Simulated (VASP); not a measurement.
# YHg (P1) in VASP: further runs

YHg is run at these levels: r2SCAN; tasks: single point.

Program: VASP 6.6.1. These are calculated values, not measurements. Logs are shortened: lines on timing, memory, paths and dates and some standing lists are left out, and cuts for length are marked.

**1. The cell of the first run**

The typed cell holds 2 atoms: a = 3.624 Å, b = 3.614 Å, c = 3.716 Å, α = 90.85°, β = 90.49°, γ = 89.51°.

**2. Single point, r2SCAN**

Input file POSCAR:

```
YHg
1.0
    3.6235006231      0.0154142237     -0.0155939232
    0.0154142237      3.6141262993     -0.0271046744
   -0.0155939232     -0.0271046744      3.7161756479
Y Hg
1 1
Direct
    0.5248700000      0.4935900000      0.5053000000
    0.9934500000      0.0153200000      0.0040200000
```

Input file INCAR.step1:

```
  PREC = Accurate
  ENCUT = 520
  ISMEAR = -1
  SIGMA = 0.05
  LREAL = F
  LASPH = T
  NELM = 60
  NBANDS = 18
  GGA = PE
  ALGO = Normal
  EDIFF = 1E-4
  LWAVE = T
  LCHARG = F
```

Input file INCAR.step2:

```
  PREC = Accurate
  ENCUT = 520
  EDIFF = 1E-6
  ISMEAR = -1
  SIGMA = 0.05
  LREAL = F
  LASPH = T
  NELM = 60
  ALGO = Normal
  ISIF = 2
  LWAVE = F
  LCHARG = T
  METAGGA = R2SCAN
  LMIXTAU = T
  LELF = T
  LVHAR = T
  NBANDS = 18
  ISTART = 1
```

Input file KPOINTS:

```
regular mesh
0
Gamma
  6 6 5
```

Potentials or basis: VASP PAW PBE potentials, release 64 (Y_sv, Hg).

Launch:

```console
cat potpaw_PBE.64/Y_sv/POTCAR potpaw_PBE.64/Hg/POTCAR > POTCAR
cp INCAR.step1 INCAR
mpirun -np 1 vasp_std > vasp.out
cp INCAR.step2 INCAR
mpirun -np 1 vasp_std > vasp.out
```

OUTCAR:

```text
PREC = Accurate
   ENCUT = 520
   EDIFF = 1E-6
   ISMEAR = -1
   LREAL = F
   LASPH = T
   NELM = 60
   ISIF = 2
   METAGGA = R2SCAN
   ISTART = 1

 ion  position               nearest neighbor table
   1  0.525  0.494  0.505-   2 3.04   2 3.05   2 3.13   2 3.17   2 3.18   2 3.22   2 3.25   2 3.27

   2  0.993  0.015  0.004-   1 3.04   1 3.05   1 3.13   1 3.17   1 3.18   1 3.22   1 3.25   1 3.27

  LATTYP: Found a triclinic cell.
 ALAT       =     5.2125733669
 B/A-ratio  =     0.6951589374
 C/A-ratio  =     0.9871286338
 COS(alpha) =     0.0001548446
 COS(beta)  =     0.5076172382
 COS(gamma) =     0.7012406552

  Lattice vectors:

 A1 = (   3.6390945463,   0.0425188981,  -3.7317695711)
 A2 = (   3.6235006231,   0.0154142237,  -0.0155939232)
 A3 = (   0.0001796995,  -3.5870216249,  -3.6890709735)

Analysis of symmetry for initial positions (statically):
=====================================================================
 Subroutine PRICEL returns:
 Original cell was already a primitive cell.

 Routine SETGRP: Setting up the symmetry group for a
 triclinic supercell.

 Subroutine GETGRP returns: Found  1 space group operations
 (whereof  1 operations were pure point group operations)
 out of a pool of  2 trial point group operations.

The static configuration has the point symmetry C_1 .

Analysis of symmetry for dynamics (positions and initial velocities):
=====================================================================
 Subroutine PRICEL returns:
 Original cell was already a primitive cell.

 Routine SETGRP: Setting up the symmetry group for a
 triclinic supercell.

 Subroutine GETGRP returns: Found  1 space group operations
 (whereof  1 operations were pure point group operations)
 out of a pool of  2 trial point group operations.

The dynamic configuration has the point symmetry C_1 .

 Subroutine INISYM returns: Found  1 space group operations
 (whereof  1 operations are pure point group operations),
 and found     1 'primitive' translations

----------------------------------------------------------------------------------------

                                     Primitive cell

  volume of cell :      48.6618

  direct lattice vectors                    reciprocal lattice vectors
     3.623500623  0.015414224 -0.015593923     0.275986136 -0.001168458  0.001149579
     0.015414224  3.614126299 -0.027104674    -0.001168458  0.276712129  0.002013352
    -0.015593923 -0.027104674  3.716175648     0.001149579  0.002013352  0.269113355

  length of vectors
     3.623566963  3.614260805  3.716307210     0.275991004  0.276721920  0.269123342

  position of ions in fractional coordinates (direct lattice)
     0.524870000  0.493590000  0.505300000
     0.993450000  0.015320000  0.004020000

  ion indices of the primitive-cell ions
   primitive index   ion index
                 1           1
                 2           2

----------------------------------------------------------------------------------------

 KPOINTS: regular mesh

Automatic generation of k-mesh.
 Grid dimensions read from file:
 generate k-points for:    6    6    5

 Generating k-lattice:

  Cartesian coordinates                     Fractional coordinates (reciprocal lattice)
     0.045997689 -0.000194743  0.000191596     0.166666667  0.000000000 -0.000000000
    -0.000194743  0.046118688  0.000335559    -0.000000000  0.166666667  0.000000000
     0.000229916  0.000402670  0.053822671    -0.000000000  0.000000000  0.200000000

  Length of vectors
     0.045998501  0.046120320  0.053824668

  Shift w.r.t. Gamma in fractional coordinates (k-lattice)
     0.000000000  0.000000000  0.000000000

 Subroutine IBZKPT returns following result:
 ===========================================

 Found     92 irreducible k-points:

 Following reciprocal coordinates:
            Coordinates               Weight
  0.000000  0.000000  0.000000      1.000000
  0.166667  0.000000  0.000000      2.000000
  0.333333 -0.000000  0.000000      2.000000
  0.500000  0.000000  0.000000      1.000000
  0.000000  0.166667  0.000000      2.000000
  0.166667  0.166667  0.000000      2.000000
[... 16 lines left out ...]
  0.333333  0.000000  0.200000      2.000000
  0.500000  0.000000  0.200000      2.000000
 [... further k-points ...]
   k-points           NKPTS =     92   k-points in BZ     NKDIM =     92   number of bands    NBANDS=     18
   number of dos      NEDOS =    301   number of ions     NIONS =      2
   total plane-waves  NPLWV =  21952
   dimension x,y,z NGX =    28 NGY =   28 NGZ =   28
   dimension x,y,z NGXF=    56 NGYF=   56 NGZF=   56
   ions per type =               1   1
   NGX,Y,Z   is equivalent  to a cutoff of  12.85, 12.88, 12.53 a.u.
   NGXF,Y,Z  is equivalent  to a cutoff of  25.69, 25.76, 25.05 a.u.
 SYSTEM =  unknown system
   PREC   = accura    normal or accurate (medium, high low for compatibility)
   ISTART =      1    job   : 0-new  1-cont  2-samecut
   ICHARG =      0    charge: 1-file 2-atom 10-const
   ISPIN  =      1    spin polarized calculation?
   LNONCOLLINEAR =      F non collinear calculations
   LSORBIT =      F    spin-orbit coupling
   LASPH  =      T    aspherical Exc in radial PAW
   ENCUT  =  520.0 eV  38.22 Ry    6.18 a.u.   6.74  6.72  6.91*2*pi/ulx,y,z
   NELM   =     60;   NELMIN=  2; NELMDL=  0     # of ELM steps
   EDIFF  = 0.1E-05   stopping-criterion for ELM
   LREAL  =      F    real-space projection
   EDIFFG = 0.1E-04   stopping-criterion for IOM
   NSW    =      0    number of steps for IOM
   IBRION =     -1    ionic relax: 0-MD 1-quasi-New 2-CG
   NFREE  =      0    steps in history (QN), initial steepest desc. (CG)
   ISIF   =      2    stress and relaxation
   ISYM   =      2    0-nonsym 1-usesym 2-fastsym
   POTIM  = 0.5000    time-step for ionic-motion
   TEBEG  =    0.0;   TEEND  =   0.0 temperature during run
   PSTRESS=    0.0 pullay stress
   NELECT =      23.0000    total number of electrons
   NUPDOWN=      -1.0000    fix difference up-down
   EMIN   =  10.00;   EMAX   =-10.00  energy-range for DOS
   EFERMI =   0.00;   METHOD = LEGACY
   ISMEAR =    -1;   SIGMA  =   0.05  broadening in eV -4-tet -1-fermi 0-gaus
   EFERMI_NEDOS =   21; number of points for ismear=-14 and -15
   IALGO  =     38    algorithm
   IMIX   =      4    mixing-type and parameters
     AMIX     =   0.40;   BMIX     =  1.00
     AMIX_MAG =   1.60;   BMIX_MAG =  1.00
  volume/ion in A,a.u.               =      24.33       164.19
  Fermi-wavevector in a.u.,A,eV,Ry     =   1.275228  2.409832 22.125891  1.626207
  Thomas-Fermi vector in A             =   2.407952
   LORBIT       =      0    0 simple, 1 ext, 2 COOP (PROOUT), +10 PAW based schemes
   METAGGA = R2SCAN    functional components
   LHFCALC =     F    Hartree Fock is set to
   AEXX    =    0.0000 exact exchange contribution
   IVDW    =     0    specifies the selected vdW correction
   LEPSILON=     F    determine dielectric tensor
   LRPA    =     F    only Hartree local field effects (RPA)
 non-spin polarized calculation
  energy-cutoff  :      520.00
  volume of cell :       48.66
 maximum number of plane-waves:      1337
   NGX = 13   NGY = 13   NGZ = 13

 number of electron      23.0000001 magnetization

 Free energy of the ion-electron system (eV)
  ---------------------------------------------------
  ext. energy  EPLUGINS =         0.00000000
  ---------------------------------------------------
  free energy    TOTEN  =       -70.79625769 eV

  energy without entropy =      -70.77703586  energy(sigma->0) =      -70.78664677

 E-fermi :   4.3294     XC(G=0): -11.5079

 val. band max:        4.3287063896   @ k =   0.1667   0.3333   0.2000
 cond. band min:       4.3327360538   @ k =   0.1667   0.5000   0.2000
 fundamental gap:      0.0040296642
 Fermi energy:         4.3294008827

 k-point     1 :       0.0000    0.0000    0.0000
  band No.  band energies     occupation
      1     -40.4902      2.00000
      2     -19.7236      2.00000
      3     -19.7110      2.00000
      4     -19.7015      2.00000
      5      -4.3311      2.00000
      6      -4.0997      2.00000
[... 10 lines left out ...]
     17       9.2024      0.00000
     18       9.2285      0.00000

 k-point     2 :       0.1667    0.0000    0.0000
  band No.  band energies     occupation
      1     -40.4849      2.00000
      2     -19.7854      2.00000
      3     -19.7182      2.00000
      4     -19.7009      2.00000
      5      -4.0642      2.00000
      6      -4.0109      2.00000
[... 10 lines left out ...]
     17      10.5988      0.00000
     18      10.9961      0.00000

 k-point     3 :       0.3333   -0.0000    0.0000
  band No.  band energies     occupation
      1     -40.4744      2.00000
      2     -19.9395      2.00000
      3     -19.7074      2.00000
      4     -19.6901      2.00000
      5      -3.9678      2.00000
      6      -3.7717      2.00000
[... 10 lines left out ...]
     17      12.9804      0.00000
     18      13.3384      0.00000

 k-point     4 :       0.5000    0.0000    0.0000
  band No.  band energies     occupation
      1     -40.4691      2.00000
      2     -20.0147      2.00000
      3     -19.7020      2.00000
      4     -19.6846      2.00000
      5      -3.9226      2.00000
      6      -3.6599      2.00000
[... 375 lines left out ...]
      4     -19.6952      2.00000
      5      -4.0035      2.00000
      6      -3.8030      2.00000
[... 10 lines left out ...]
     17       9.9254      0.00000
     18      12.2274      0.00000

 k-point    23 :       0.3333    0.0000    0.2000
  band No.  band energies     occupation
      1     -40.4694      2.00000
      2     -19.9258      2.00000
      3     -19.7856      2.00000
      4     -19.6827      2.00000
      5      -3.9405      2.00000
      6      -3.7351      2.00000
[... 10 lines left out ...]
     17      10.6219      0.00000
     18      13.6468      0.00000

 k-point    24 :       0.5000    0.0000    0.2000
  band No.  band energies     occupation
      1     -40.4643      2.00000
      2     -19.9974      2.00000
      3     -19.7769      2.00000
      4     -19.6762      2.00000
      5      -3.9105      2.00000
      6      -3.7795      2.00000
[... 10 lines left out ...]
     17      11.6933      0.00000
     18      12.8561      0.00000

 [... further k-points ...]
[... 5 lines left out ...]
  --------------------------------------------------------------------------------------
  -------------------------------------------------------------------------------------
  Total        1.1437770      1.2022053      1.3014065     -0.2166757      0.1703768      0.0925701
  in kB       37.6585336     39.5822683     42.8484400     -7.1339862      5.6096093      3.0478456
  external PRESSURE =      40.0297473 kB  Pullay stress =       0.0000000 kB

 VOLUME and BASIS-vectors are now :
 -----------------------------------------------------------------------------
  energy-cutoff  :      520.00
  volume of cell :       48.66
      direct lattice vectors                 reciprocal lattice vectors
     3.623500623  0.015414224 -0.015593923     0.275986136 -0.001168458  0.001149579
     0.015414224  3.614126299 -0.027104674    -0.001168458  0.276712129  0.002013352
    -0.015593923 -0.027104674  3.716175648     0.001149579  0.002013352  0.269113355

 POSITION                                       TOTAL-FORCE (eV/Angst)
 -----------------------------------------------------------------------------------
      1.90160      1.77829      1.85622        -0.329275      0.240220     -0.009458
      3.59994      0.07057     -0.00097         0.329275     -0.240220      0.009458
 -----------------------------------------------------------------------------------
    total drift:                               -0.000090     -0.000094     -0.000080

  FREE ENERGIE OF THE ION-ELECTRON SYSTEM (eV)
  ---------------------------------------------------
  free  energy   TOTEN  =       -70.7962576854 eV

  energy  without entropy=      -70.7770358641  energy(sigma->0) =      -70.78664677
```

It took 7 min on 1 thread of Oxide Virtual Turin-like, shared host; peak memory 0.22 GiB.

Results:

```
Free energy   : -70.7963 eV
Pressure      : 4.0 GPa
Largest force : 0.408 eV/Å
```

Forces on the atoms (eV/Å):
```
Y   -0.329  0.240 -0.009
Hg   0.329 -0.240  0.009
```

Levels at points of the mesh, in eV from the Fermi level:
| k point | band 7 | band 8 | band 9 | band 10 | band 11 | band 12 | band 13 | band 14 | band 15 | band 16 |
| --- | --- | --- | --- | --- | --- | --- | --- | --- | --- | --- |
| (0.00, 0.00, 0.00) | -8.41 | -7.79 | -7.76 | -7.71 | 0.27 | 0.38 | 3.97 | 4.06 | 4.12 | 4.33 |
| (0.50, 0.00, 0.00) | -7.91 | -7.87 | -7.70 | -5.41 | -3.86 | 0.15 | 0.86 | 1.24 | 3.84 | 5.29 |
| (0.00, 0.50, 0.00) | -7.91 | -7.88 | -7.70 | -5.38 | -3.85 | 0.16 | 0.86 | 1.21 | 3.84 | 5.32 |
| (0.50, 0.50, 0.00) | -8.10 | -8.07 | -7.28 | -4.80 | -0.78 | -0.73 | 0.92 | 2.97 | 3.00 | 5.19 |

Caveat: the PAW data sets were made with another functional, which shifts forces and pressure a little; spin-orbit coupling is left out, which moves the levels of the heavy elements.

(Continued in part 2 of 2.)
